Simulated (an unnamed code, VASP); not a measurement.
**AgI in two plane-wave programs**

Wanted: the spread between two codes on one cell, functional and k mesh. The cell comes out of the VASP series on this material, whose earlier steps may have relaxed, scaled or displaced it; both programs get it as it stands.

Calculated with the unnamed code; plane waves, with VASP 6.6.1 beside it; relaxation of cell and atoms at LDA and zone-centre phonons at LDA.

### Step 1. The structure

Symmetry: F-43m, No. 216, cubic system. Conventional cell: a = 6.349 Å, b = 6.349 Å, c = 6.349 Å, α = 90.00°, β = 90.00°, γ = 90.00°. Nearest to I lie 4 Ag at 2.75 Å. Nearest to Ag lie 4 I at 2.75 Å. Farther neighbours and most contacts between anions are not listed.

Structure file:

```cif
data_structure
_symmetry_space_group_name_H-M 'P 1'
_symmetry_Int_Tables_number 1
_cell_length_a 4.4892
_cell_length_b 4.4892
_cell_length_c 4.4892
_cell_angle_alpha 60.000
_cell_angle_beta 60.000
_cell_angle_gamma 60.000
_cell_volume 63.97
loop_
_atom_site_label
_atom_site_type_symbol
_atom_site_fract_x
_atom_site_fract_y
_atom_site_fract_z
_atom_site_occupancy
I1 I 0.75000 0.75000 0.75000 1
Ag2 Ag 0.00000 0.00000 0.00000 1
```

### Step 2. VASP: relaxation of cell and atoms, LDA

The relaxed volume is the usual yardstick between codes: its relative difference is about their pressure difference at one cell divided by the bulk modulus.

Lines of VASP's logs that name or quote its potential files are left out.

INCAR

```
SYSTEM = AgI
PREC = Accurate
ENCUT = 500
EDIFF = 1E-07
NELM = 100
ISMEAR = 0
SIGMA = 0.03
LREAL = .FALSE.
ALGO = Normal
GGA = CA
NBANDS = 15
LASPH = .TRUE.
LORBIT = 11
LWAVE = .FALSE.
LCHARG = .FALSE.
KPAR = 4
IBRION = 2
NSW = 50
ISIF = 3
EDIFFG = -0.002
```

POSCAR

```
AgI
1.0
    0.0000000000      3.1743196745      3.1743196745
    3.1743196745      0.0000000000      3.1743196745
    3.1743196745      3.1743196745      0.0000000000
I Ag
1 1
Direct
    0.7500000000      0.7500000000      0.7500000000
    0.0000000000      0.0000000000      0.0000000000
```

KPOINTS

```
Automatic mesh
0
Gamma
6 6 6
0 0 0
```

PAW data sets: I and Ag (LDA family, release 64).

Run with:

```console
mpirun -np 4 vasp_std
```

Numbers of over 12 decimals in the logs are rounded to 6 here.

Log:

```text
[banner, memory and clock lines left out]
running    4 mpi-ranks, on    1 nodes
 distrk:  each k-point on    1 cores,    4 groups
 distr:  one band on    1 cores,    1 groups

 POSCAR found type information on POSCAR I Ag
 POSCAR found :  2 types and       2 ions
 LDA part: xc-table for (Slater(with rela. corr.)+CA(PZ))
 , standard interpolation
 POSCAR, INCAR and KPOINTS ok, starting setup
 FFT: planning ... GRIDC
 FFT: planning ... GRID_SOFT
 FFT: planning ... GRID
 WAVECAR not read
 entering main loop
       N       E                     dE             d eps       ncg     rms          rms(c)
DAV:   1     0.873196112464E+02    0.87320E+02   -0.76102E+03   488   0.981E+02
DAV:   2    -0.309085524981E+01   -0.90410E+02   -0.85525E+02   557   0.203E+02
DAV:   3    -0.619890919805E+01   -0.31081E+01   -0.31013E+01   592   0.391E+01
DAV:   4    -0.624527137611E+01   -0.46362E-01   -0.46360E-01   699   0.456E+00
DAV:   5    -0.624537905034E+01   -0.10767E-03   -0.10767E-03   662   0.216E-01    0.631E+00
DAV:   6    -0.613055464382E+01    0.11482E+00   -0.35883E-01   522   0.843E+00    0.462E+00
DAV:   7    -0.612413160942E+01    0.64230E-02   -0.35764E-02   543   0.131E+00    0.197E+00
DAV:   8    -0.612172155592E+01    0.24101E-02   -0.15732E-03   585   0.321E-01    0.180E-01
DAV:   9    -0.612167831312E+01    0.43243E-04   -0.20245E-04   615   0.187E-01    0.416E-02
DAV:  10    -0.612168383772E+01   -0.55246E-05   -0.10474E-05   585   0.291E-02    0.196E-02
DAV:  11    -0.612168636926E+01   -0.25315E-05   -0.19630E-06   543   0.102E-02    0.277E-03
DAV:  12    -0.612168629533E+01    0.73928E-07   -0.34594E-07   571   0.669E-03
   1 F= -.61216863E+01 E0= -.61216863E+01  d E =-.612169E+01
 curvature:   0.00 expect dE= 0.000E+00 dE for cont linesearch  0.000E+00
 trial: gam= 0.00000 g(F)=  0.310E-48 g(S)=  0.521E-05 ort = 0.000E+00 (trialstep = 0.100E+01)
 search vector abs. value=  0.521E-05
 bond charge predicted
       N       E                     dE             d eps       ncg     rms          rms(c)
DAV:   1    -0.612176003045E+01   -0.73661E-04   -0.11034E-03   494   0.355E-01    0.571E-02
DAV:   2    -0.612169225596E+01    0.67774E-04   -0.19751E-04   487   0.190E-01    0.200E-02
DAV:   3    -0.612168847362E+01    0.37823E-05   -0.81803E-06   543   0.186E-02    0.131E-02
DAV:   4    -0.612168762344E+01    0.85017E-06   -0.22841E-06   551   0.107E-02    0.383E-03
DAV:   5    -0.612168759538E+01    0.28062E-07   -0.20216E-07   518   0.497E-03
   2 F= -.61216876E+01 E0= -.61216876E+01  d E =-.130005E-05
 trial-energy change:   -0.000001  1 .order   -0.000002   -0.000005    0.000002
 step:   0.6661(harm=  0.7567)  dis= 0.00000  next Energy=    -6.121688 (dE=-0.160E-05)
 reached required accuracy - stopping structural energy minimisation
```

Hardware: 4 MPI ranks of AMD EPYC 7R43 (Zen 3), shared host.

Parts of OUTCAR (step 2):

```text
ion  position               nearest neighbor table
   1  0.750  0.750  0.750-   2 2.75   2 2.75   2 2.75   2 2.75
   2  0.000  0.000  0.000-   1 2.75   1 2.75   1 2.75   1 2.75

  LATTYP: Found a face centered cubic cell.
 ALAT       =     6.3486393490

 Subroutine GETGRP returns: Found 24 space group operations
 (whereof 24 operations were pure point group operations)

The static configuration has the point symmetry T_d .

 Found     16 irreducible k-points:

   k-points           NKPTS =     16   k-points in BZ     NKDIM =     16   number of bands    NBANDS=     15

   dimension x,y,z NGX =    36 NGY =   36 NGZ =   36
   dimension x,y,z NGXF=    72 NGYF=   72 NGZF=   72

   ENCUT  =  500.0 eV  36.75 Ry    6.06 a.u.   8.18  8.18  8.18*2*pi/ulx,y,z

   NELECT =      18.0000    total number of electrons

 k-points in reciprocal lattice and weights: Automatic mesh
   0.00000000  0.00000000  0.00000000       0.005
   0.16666667  0.00000000  0.00000000       0.037
   0.33333333  0.00000000  0.00000000       0.037
   0.50000000  0.00000000  0.00000000       0.019
   0.16666667  0.16666667  0.00000000       0.028
   0.33333333  0.16666667  0.00000000       0.111
   0.50000000  0.16666667  0.00000000       0.111
  -0.33333333  0.16666667  0.00000000       0.111
  -0.16666667  0.16666667  0.00000000       0.056
[...]
-0.33333333  0.33333333  0.16666667       0.111
  -0.33333333  0.50000000  0.16666667       0.056

 average (electrostatic) potential at core
       1 -92.9143       2 -74.6130

 E-fermi :   3.9004

 k-point     1 :       0.0000    0.0000    0.0000
  band No.  band energies     occupation
    ...
      5       0.2638      2.00000
      6       0.2638      2.00000
      7       3.7045      2.00000
      8       3.7045      2.00000
      9       3.7045      2.00000
     10       4.7962      0.00000
     11       9.2162      0.00000
     12       9.2162      0.00000
     13       9.2162      0.00000
     14      12.4071      0.00000
    ...

 k-point     2 :       0.1667    0.0000    0.0000
  band No.  band energies     occupation
    ...
      5       0.2569      2.00000
      6       0.2569      2.00000
      7       2.5208      2.00000
      8       3.4862      2.00000
      9       3.4862      2.00000
     10       5.7653      0.00000
     11       8.9714      0.00000
     12       9.5215      0.00000
     13       9.5215      0.00000
     14      12.9202      0.00000
    ...

 k-point     3 :       0.3333    0.0000    0.0000
  band No.  band energies     occupation
    ...
      5       0.2710      2.00000
      6       0.2710      2.00000
      7       1.1065      2.00000
      8       3.0737      2.00000
      9       3.0737      2.00000
     10       6.2429      0.00000
     11       9.7774      0.00000
     12       9.7774      0.00000
     13       9.8627      0.00000
     14      12.5553      0.00000
    ...

  Total       -0.0027283     -0.0027283     -0.0027283      0.0000000     -0.0000000     -0.0000000
  in kB       -0.0682887     -0.0682887     -0.0682887      0.0000000     -0.0000000     -0.0000000
  external PRESSURE =      -0.0682887 kB  Pullay stress =       0.0000000 kB

  energy-cutoff  :      500.00
  volume of cell :       64.01
      direct lattice vectors                 reciprocal lattice vectors
     0.000000000  3.174969404  3.174969404    -0.157481833  0.157481833  0.157481833
     3.174969404  0.000000000  3.174969404     0.157481833 -0.157481833  0.157481833
     3.174969404  3.174969404  0.000000000     0.157481833  0.157481833 -0.157481833

 POSITION                                       TOTAL-FORCE (eV/Angst)
 -----------------------------------------------------------------------------------
      4.76245      4.76245      4.76245        -0.000000     -0.000000     -0.000000
      6.34994      6.34994      6.34994         0.000000      0.000000      0.000000
 -----------------------------------------------------------------------------------
    total drift:                               -0.000000     -0.000000      0.000000

  FREE ENERGIE OF THE ION-ELECTRON SYSTEM (eV)
  ---------------------------------------------------
  free  energy   TOTEN  =        -6.1216875954 eV

  energy  without entropy=       -6.1216875954  energy(sigma->0) =       -6.12168760

 reached required accuracy - stopping structural energy minimisation

 total charge
# of ion       s       p       d       tot
------------------------------------------
    1        1.502   2.757   0.044   4.302
    2        0.339   0.270   9.276   9.884
--------------------------------------------------
tot          1.841   3.026   9.319  14.186

[... 3 further parts left out ...]
```

### Step 3. The unnamed code: relaxation of cell and atoms, LDA

The unnamed code runs on its default PAW (the set named soft_2) files.

The same cell, functional (in two slightly different forms), mesh and smearing now go to the unnamed code, which takes its cutoff from its data sets.

input.yaml

```yaml
crystal:
  lattice:
    - [0.0, 3.1743196745, 3.1743196745]
    - [3.1743196745, 0.0, 3.1743196745]
    - [3.1743196745, 3.1743196745, 0.0]
  atoms:
    - { symbol: I, position: [0.75, 0.75, 0.75] }
    - { symbol: Ag, position: [0.0, 0.0, 0.0] }
hamiltonian:
  xc: lda
  pseudopotentials: { kind: paw }
kpoints:
  mp_grid: { grid: [6, 6, 6] }
scf:
  occupations: { method: gaussian, width: 0.03 }
relax:
  f_tol: 0.01
  max_steps: 60
  cell: { stress_tol: 0.05 }
output:
  forces: true
  stress: true
```

Run with:

```console
dft run input.yaml --threads 4 --pin off --max-ram 9216MiB --backend cpu --events-out ev --progress --plain --runs-dir out
```

Log:

```text
Engine: dft, aarch64-unknown-linux-gnu
Pseudopotentials: kind: paw
Pseudopotential: I, paw, valence charge 17, recommended cutoff 420 eV (normal), I.paw
Pseudopotential: Ag, paw, valence charge 19, recommended cutoff 420 eV (normal), Ag.paw
Functional definition: SPW92
  exchange = slater_x
  correlation = pw_c
Crystal: 2 atoms, lattice volume = 63.971 Å³
Basis set: ecut = 420 eV, 1243 PW (Γ)
Bands: 22, of which v1, the nominal top of the filled ones, is band 18 counted from 1 (17 counted from 0)
Symmetry: 24 space group operations
Space group: F-43m (ITA 216), of the structure as read, at distance tolerance 4.0e-5 Å
k-points: 16 of 216 (time reversal used)
Non-local potential: I, projectors of the file, l = 0: 2, l = 1: 2, l = 2: 2, l = 3: 2
Non-local potential: Ag, projectors of the file, l = 0: 3, l = 1: 2, l = 2: 2, l = 3: 1
PAW form: soft (Blöchl's): semilocal exchange-correlation on the pseudo side does not see the compensation charge
PAW frozen core: I, regenerated for the run's functional, and the local potential with it (the file was generated under x = pbe(κ = 0.804, μ = 0.219515), c = pbe(β = 0.066725))
PAW frozen core: Ag, regenerated for the run's functional, and the local potential with it (the file was generated under x = pbe(κ = 0.804, μ = 0.219515), c = pbe(β = 0.066725))
PAW one-centre angular grid: I, 590 points (default); XC on 64 Gauss nodes
PAW one-centre angular grid: Ag, 590 points (default); XC on 64 Gauss nodes
Initial density: superposition of atomic densities (neutral atoms: chi_scale 0, normalization atom), corrected by the library's trained network
Initial wavefunctions: pseudopotential atomic-orbital guess
Functional: x = slater, c = lda
SCF iter   1: F=—  HF=-14814.315021 eV  |F-HF|=—  |Δ(HF+E_count)|=         —  Δρ=7.35e-3  dr2=2.64e-2  ethr=1.77e-3  ⟨swp⟩=6.7  Hψ=1747  notcnv=0
preconditioner: auto → none  [insulator: Δε(μ)=0.983 eV  Ē_g=9.757 eV  σ=0.030 eV  W_gap=1.00  n_scr=14 (ndim 8)  ℏωp=19.7 eV  f_vac=0.194  D(μ)=0.00/eV (n_scr^D=0)  ε∞_Penn≈5.1]
SCF iter   2: F=—  HF=-14814.308603 eV  |F-HF|=—  |Δ(HF+E_count)|=   6.42e-3  Δρ=3.63e-3  dr2=5.61e-3  ethr=7.32e-5  ⟨swp⟩=2.8  Hψ=832  notcnv=0
SCF iter   3: F=—  HF=-14814.307235 eV  |F-HF|=—  |Δ(HF+E_count)|=   1.37e-3  Δρ=1.63e-3  dr2=7.44e-4  ethr=1.56e-5  ⟨swp⟩=2.0  Hψ=652  notcnv=0
SCF iter   4: F=—  HF=-14814.307133 eV  |F-HF|=—  |Δ(HF+E_count)|=   1.02e-4  Δρ=5.07e-4  dr2=6.99e-5  ethr=2.07e-6  ⟨swp⟩=2.1  Hψ=409  notcnv=0
SCF iter   5: F=—  HF=-14814.307135 eV  |F-HF|=—  |Δ(HF+E_count)|=   1.68e-6  Δρ=5.31e-5  dr2=1.32e-6  ethr=1.94e-7  ⟨swp⟩=2.0  Hψ=532  notcnv=0
SCF iter   6: F=—  HF=-14814.307135 eV  |F-HF|=—  |Δ(HF+E_count)|=   1.18e-7  Δρ=1.43e-5  dr2=1.13e-7  ethr=3.66e-9  ⟨swp⟩=2.0  Hψ=479  notcnv=0
SCF iter   7: F=-14814.307135 eV  HF=-14814.307135 eV  |F-HF|=1.03e-8  |Δ(HF+E_count)|=   2.71e-8  Δρ=4.44e-6  dr2=1.25e-8  ethr=2.78e-10  ⟨swp⟩=4.3  Hψ=1142  notcnv=0
SCF 1 converged in 7 iterations: F = -14814.307135 eV  dr2 = 1.25e-8
  greatest PAW one-centre occupation: 1.002 electrons in one spin orbital (limit 2), on the Ag atom at site 1 (counted from 0), in its partial waves of l = 0
relax step   1: F+E_penalty+E_count = -14814.30713495 eV  Δ(F+E_penalty+E_count) = +0.000e0 eV  max|allowed force component| = 5.089e-17 eV/Å  Δτ_max = 0.0000 Å  P = +0.004 GPa  Ω = 63.971 Å³  (7 SCF iters, dr2 threshold 1.00e-7 eV, accepted)
Initial density: handed on by an earlier stage of this run
Initial wavefunctions: pseudopotential atomic-orbital guess (no wavefunctions were taken with the density)
iter 1 solved again at ethr=4.18e-7 eV; its pass at ethr=3.10e-3 eV (dr2=1.50e-4 eV) is discarded
SCF iter   1: F=—  HF=-14814.307125 eV  |F-HF|=—  |Δ(HF+E_count)|=         —  Δρ=3.72e-6  dr2=8.78e-9  ethr=4.18e-7  ⟨swp⟩=3.2  Hψ=2635  notcnv=0
eigensolver tolerance schedule: the retry pair's looser diagonalisation over-reported the residual by 17124.04 of it (diagonalisation noise at an unbounded share of the residual, at the tolerance the schedule requests for it); recorded, not acted on — ethr = c·dr2/N_el stays at c = 1.0e-1
preconditioner: auto → none  [insulator: Δε(μ)=1.057 eV  Ē_g=9.829 eV  σ=0.030 eV  W_gap=1.00  n_scr=14 (ndim 8)  ℏωp=19.7 eV  f_vac=0.189  D(μ)=0.00/eV (n_scr^D=0)  ε∞_Penn≈5.0]
SCF iter   2: F=—  HF=-14814.307135 eV  |F-HF|=—  |Δ(HF+E_count)|=   1.03e-5  Δρ=1.58e-6  dr2=1.03e-9  ethr=2.44e-11  ⟨swp⟩=3.0  Hψ=769  notcnv=0
SCF iter   3: F=—  HF=-14814.307135 eV  |F-HF|=—  |Δ(HF+E_count)|=  2.33e-10  Δρ=7.93e-7  dr2=2.27e-10  ethr=2.86e-12  ⟨swp⟩=2.0  Hψ=478  notcnv=0
SCF iter   4: F=—  HF=-14814.307135 eV  |F-HF|=—  |Δ(HF+E_count)|=  3.27e-11  Δρ=2.74e-7  dr2=2.59e-11  ethr=1.00e-12  ⟨swp⟩=2.0  Hψ=454  notcnv=0
SCF iter   5: F=-14814.307135 eV  HF=-14814.307135 eV  |F-HF|=1.82e-12  |Δ(HF+E_count)|=  1.09e-11  Δρ=1.13e-7  dr2=4.49e-12  ethr=1.00e-12  ⟨swp⟩=5.8  Hψ=1448  notcnv=0
SCF 2 converged in 5 iterations: F = -14814.307135 eV  dr2 = 4.49e-12
relax step   2: F+E_penalty+E_count = -14814.30713496 eV  Δ(F+E_penalty+E_count) = -6.525e-9 eV  max|allowed force component| = 4.395e-17 eV/Å  Δτ_max = 0.0000 Å  P = +0.005 GPa  Ω = 63.971 Å³  stress off target by 4.62e-3 GPa  SCF on the basis re-selected at this cell (its energy is not comparable with the rows above)  (5 SCF iters)
basis re-selected at this cell: Δ(F+E_penalty+E_count) = -6.525e-9 eV, ΔP = +0.000 GPa vs the last step (what re-selecting the basis moved, of the pressure what is left beyond the Pulay correction that the steps carried, after the strain that the cell walked since its last selection, with what the two solves' SCF thresholds leave and, on support functions, any second-order correction that the steps lacked; it is no m [...]
SCF converged after 5 iterations
Free energy (F): -14814.307135 eV
Harris-Foulkes:  -14814.307135 eV  (|F-HF|=1.82e-12)
Internal energy: -14814.307135 eV  (E = F + TS)
E sigma→0 (E₀):  -14814.307135 eV
Fermi energy:    8.063143 eV
--- Per-component energies (eV) ---
  E_band       = -763.502845
  E_kinetic    = 718.903142
  E_local      = -5368.991927  (includes V_loc(G=0)·N_el)
  E_nonlocal   = 3.286138
  E_hartree    = 2541.152030
  E_xc         = -310.114367
  E_vxc        = -362.177913  (∫ρ·V_xc dr)
  E_paw        = -8432.820637  (= ΣΔE_a)
  E_vpaw       = -836.826610  (= ΣTr[D̂ρ^β])
  E_aug_tail   = 0.000339  (compensation charges beyond the density's cutoff)
  E_ewald      = -3967.227875
  E_core_change = 1.506023  (= ΣΔE_core)
  E_smearing   = -0.000000  (= −TS)
  E_closure    = 0.000000  (closes the sum)
  Σ components = -14814.307135   (vs F -14814.307135, Δ=0.00e0)
--- Forces (eV/Å), atoms counted from 1 ---
  atom   1  I      0.00000000    -0.00000000    -0.00000000
  atom   2  Ag    -0.00000000    -0.00000000    -0.00000000
  max |Σ_I F_I| component: 1.39e-17 eV/Å
--- Stress (GPa, compression-positive) ---
        0.004617       0.000000      -0.000000
       -0.000000       0.004617       0.000000
       -0.000000       0.000000       0.004617
  P = ⅓ Tr σ = 0.0046 GPa (0.046 kbar)
--- Relaxed structure (1 steps of the walk, 1 accepted, 1 SCFs on fresh bases) ---
  F+E_penalty+E_count = -14814.30713496 eV   max|allowed force component| = 4.395e-17 eV/Å   (the final SCF, on the basis selected at the relaxed cell)
  cell:  # Å, volume = 63.9708 Å³
    - [0.0, 3.1743196745, 3.1743196745]
    - [3.1743196745, 0.0, 3.1743196745]
    - [3.1743196745, 3.1743196745, 0.0]
  atoms:
    - { symbol: I, position: [0.75, 0.75, 0.75] }
    - { symbol: Ag, position: [0.0, 0.0, 0.0] }
```

Elapsed: 1.4 s, on 4 threads of Arm Neoverse V1, shared host; peak memory 0.34 GiB; 4.4 s of CPU time.

### Step 4. Side by side

Known differences besides the PAW data sets themselves: the two LDA forms differ slightly; both relaxations stop at a tolerance, which leaves soft axes loose, and VASP keeps its plane-wave basis; the data sets hold 36 valence electrons in the unnamed code (default PAW (the set named soft_2) files) and 18 in VASP; the cutoff is 420 eV in the unnamed code and 500 eV in VASP; the unnamed code makes its cores anew for this functional, VASP keeps those of its LDA data sets; the unnamed code adds a Pulay correction to the stress that steers its cell, VASP none. Total energies have different zeros and are not compared.

Both answers:

```
                                         quantity  unnamed  VASP  difference
                                      volume (Å³)   63.97  64.01     -0.06 %
edge a after relaxation, in the typed setting (Å)   4.489  4.490     -0.02 %
```

The walks stopped with 0.00 GPa left in the unnamed code and -0.01 GPa in VASP; each walk ends within a tolerance, so the volume difference is uncertain by about these residues over the bulk modulus, most in soft cells.

(Continued in part 2 of 2.)

[Lines on the potential files, build, host, timing and source positions are cut from VASP's logs without a mark.]

[Logs are printed without paths, hosts, clocks, repeated set-up lines and the standing remarks that a program may print on its own settings, such as how far it seeks lower states.]

[Hosts, paths, dates, database ids (printed as entryN), source tags and the programs' standing remarks are cut or masked in the printed files.]
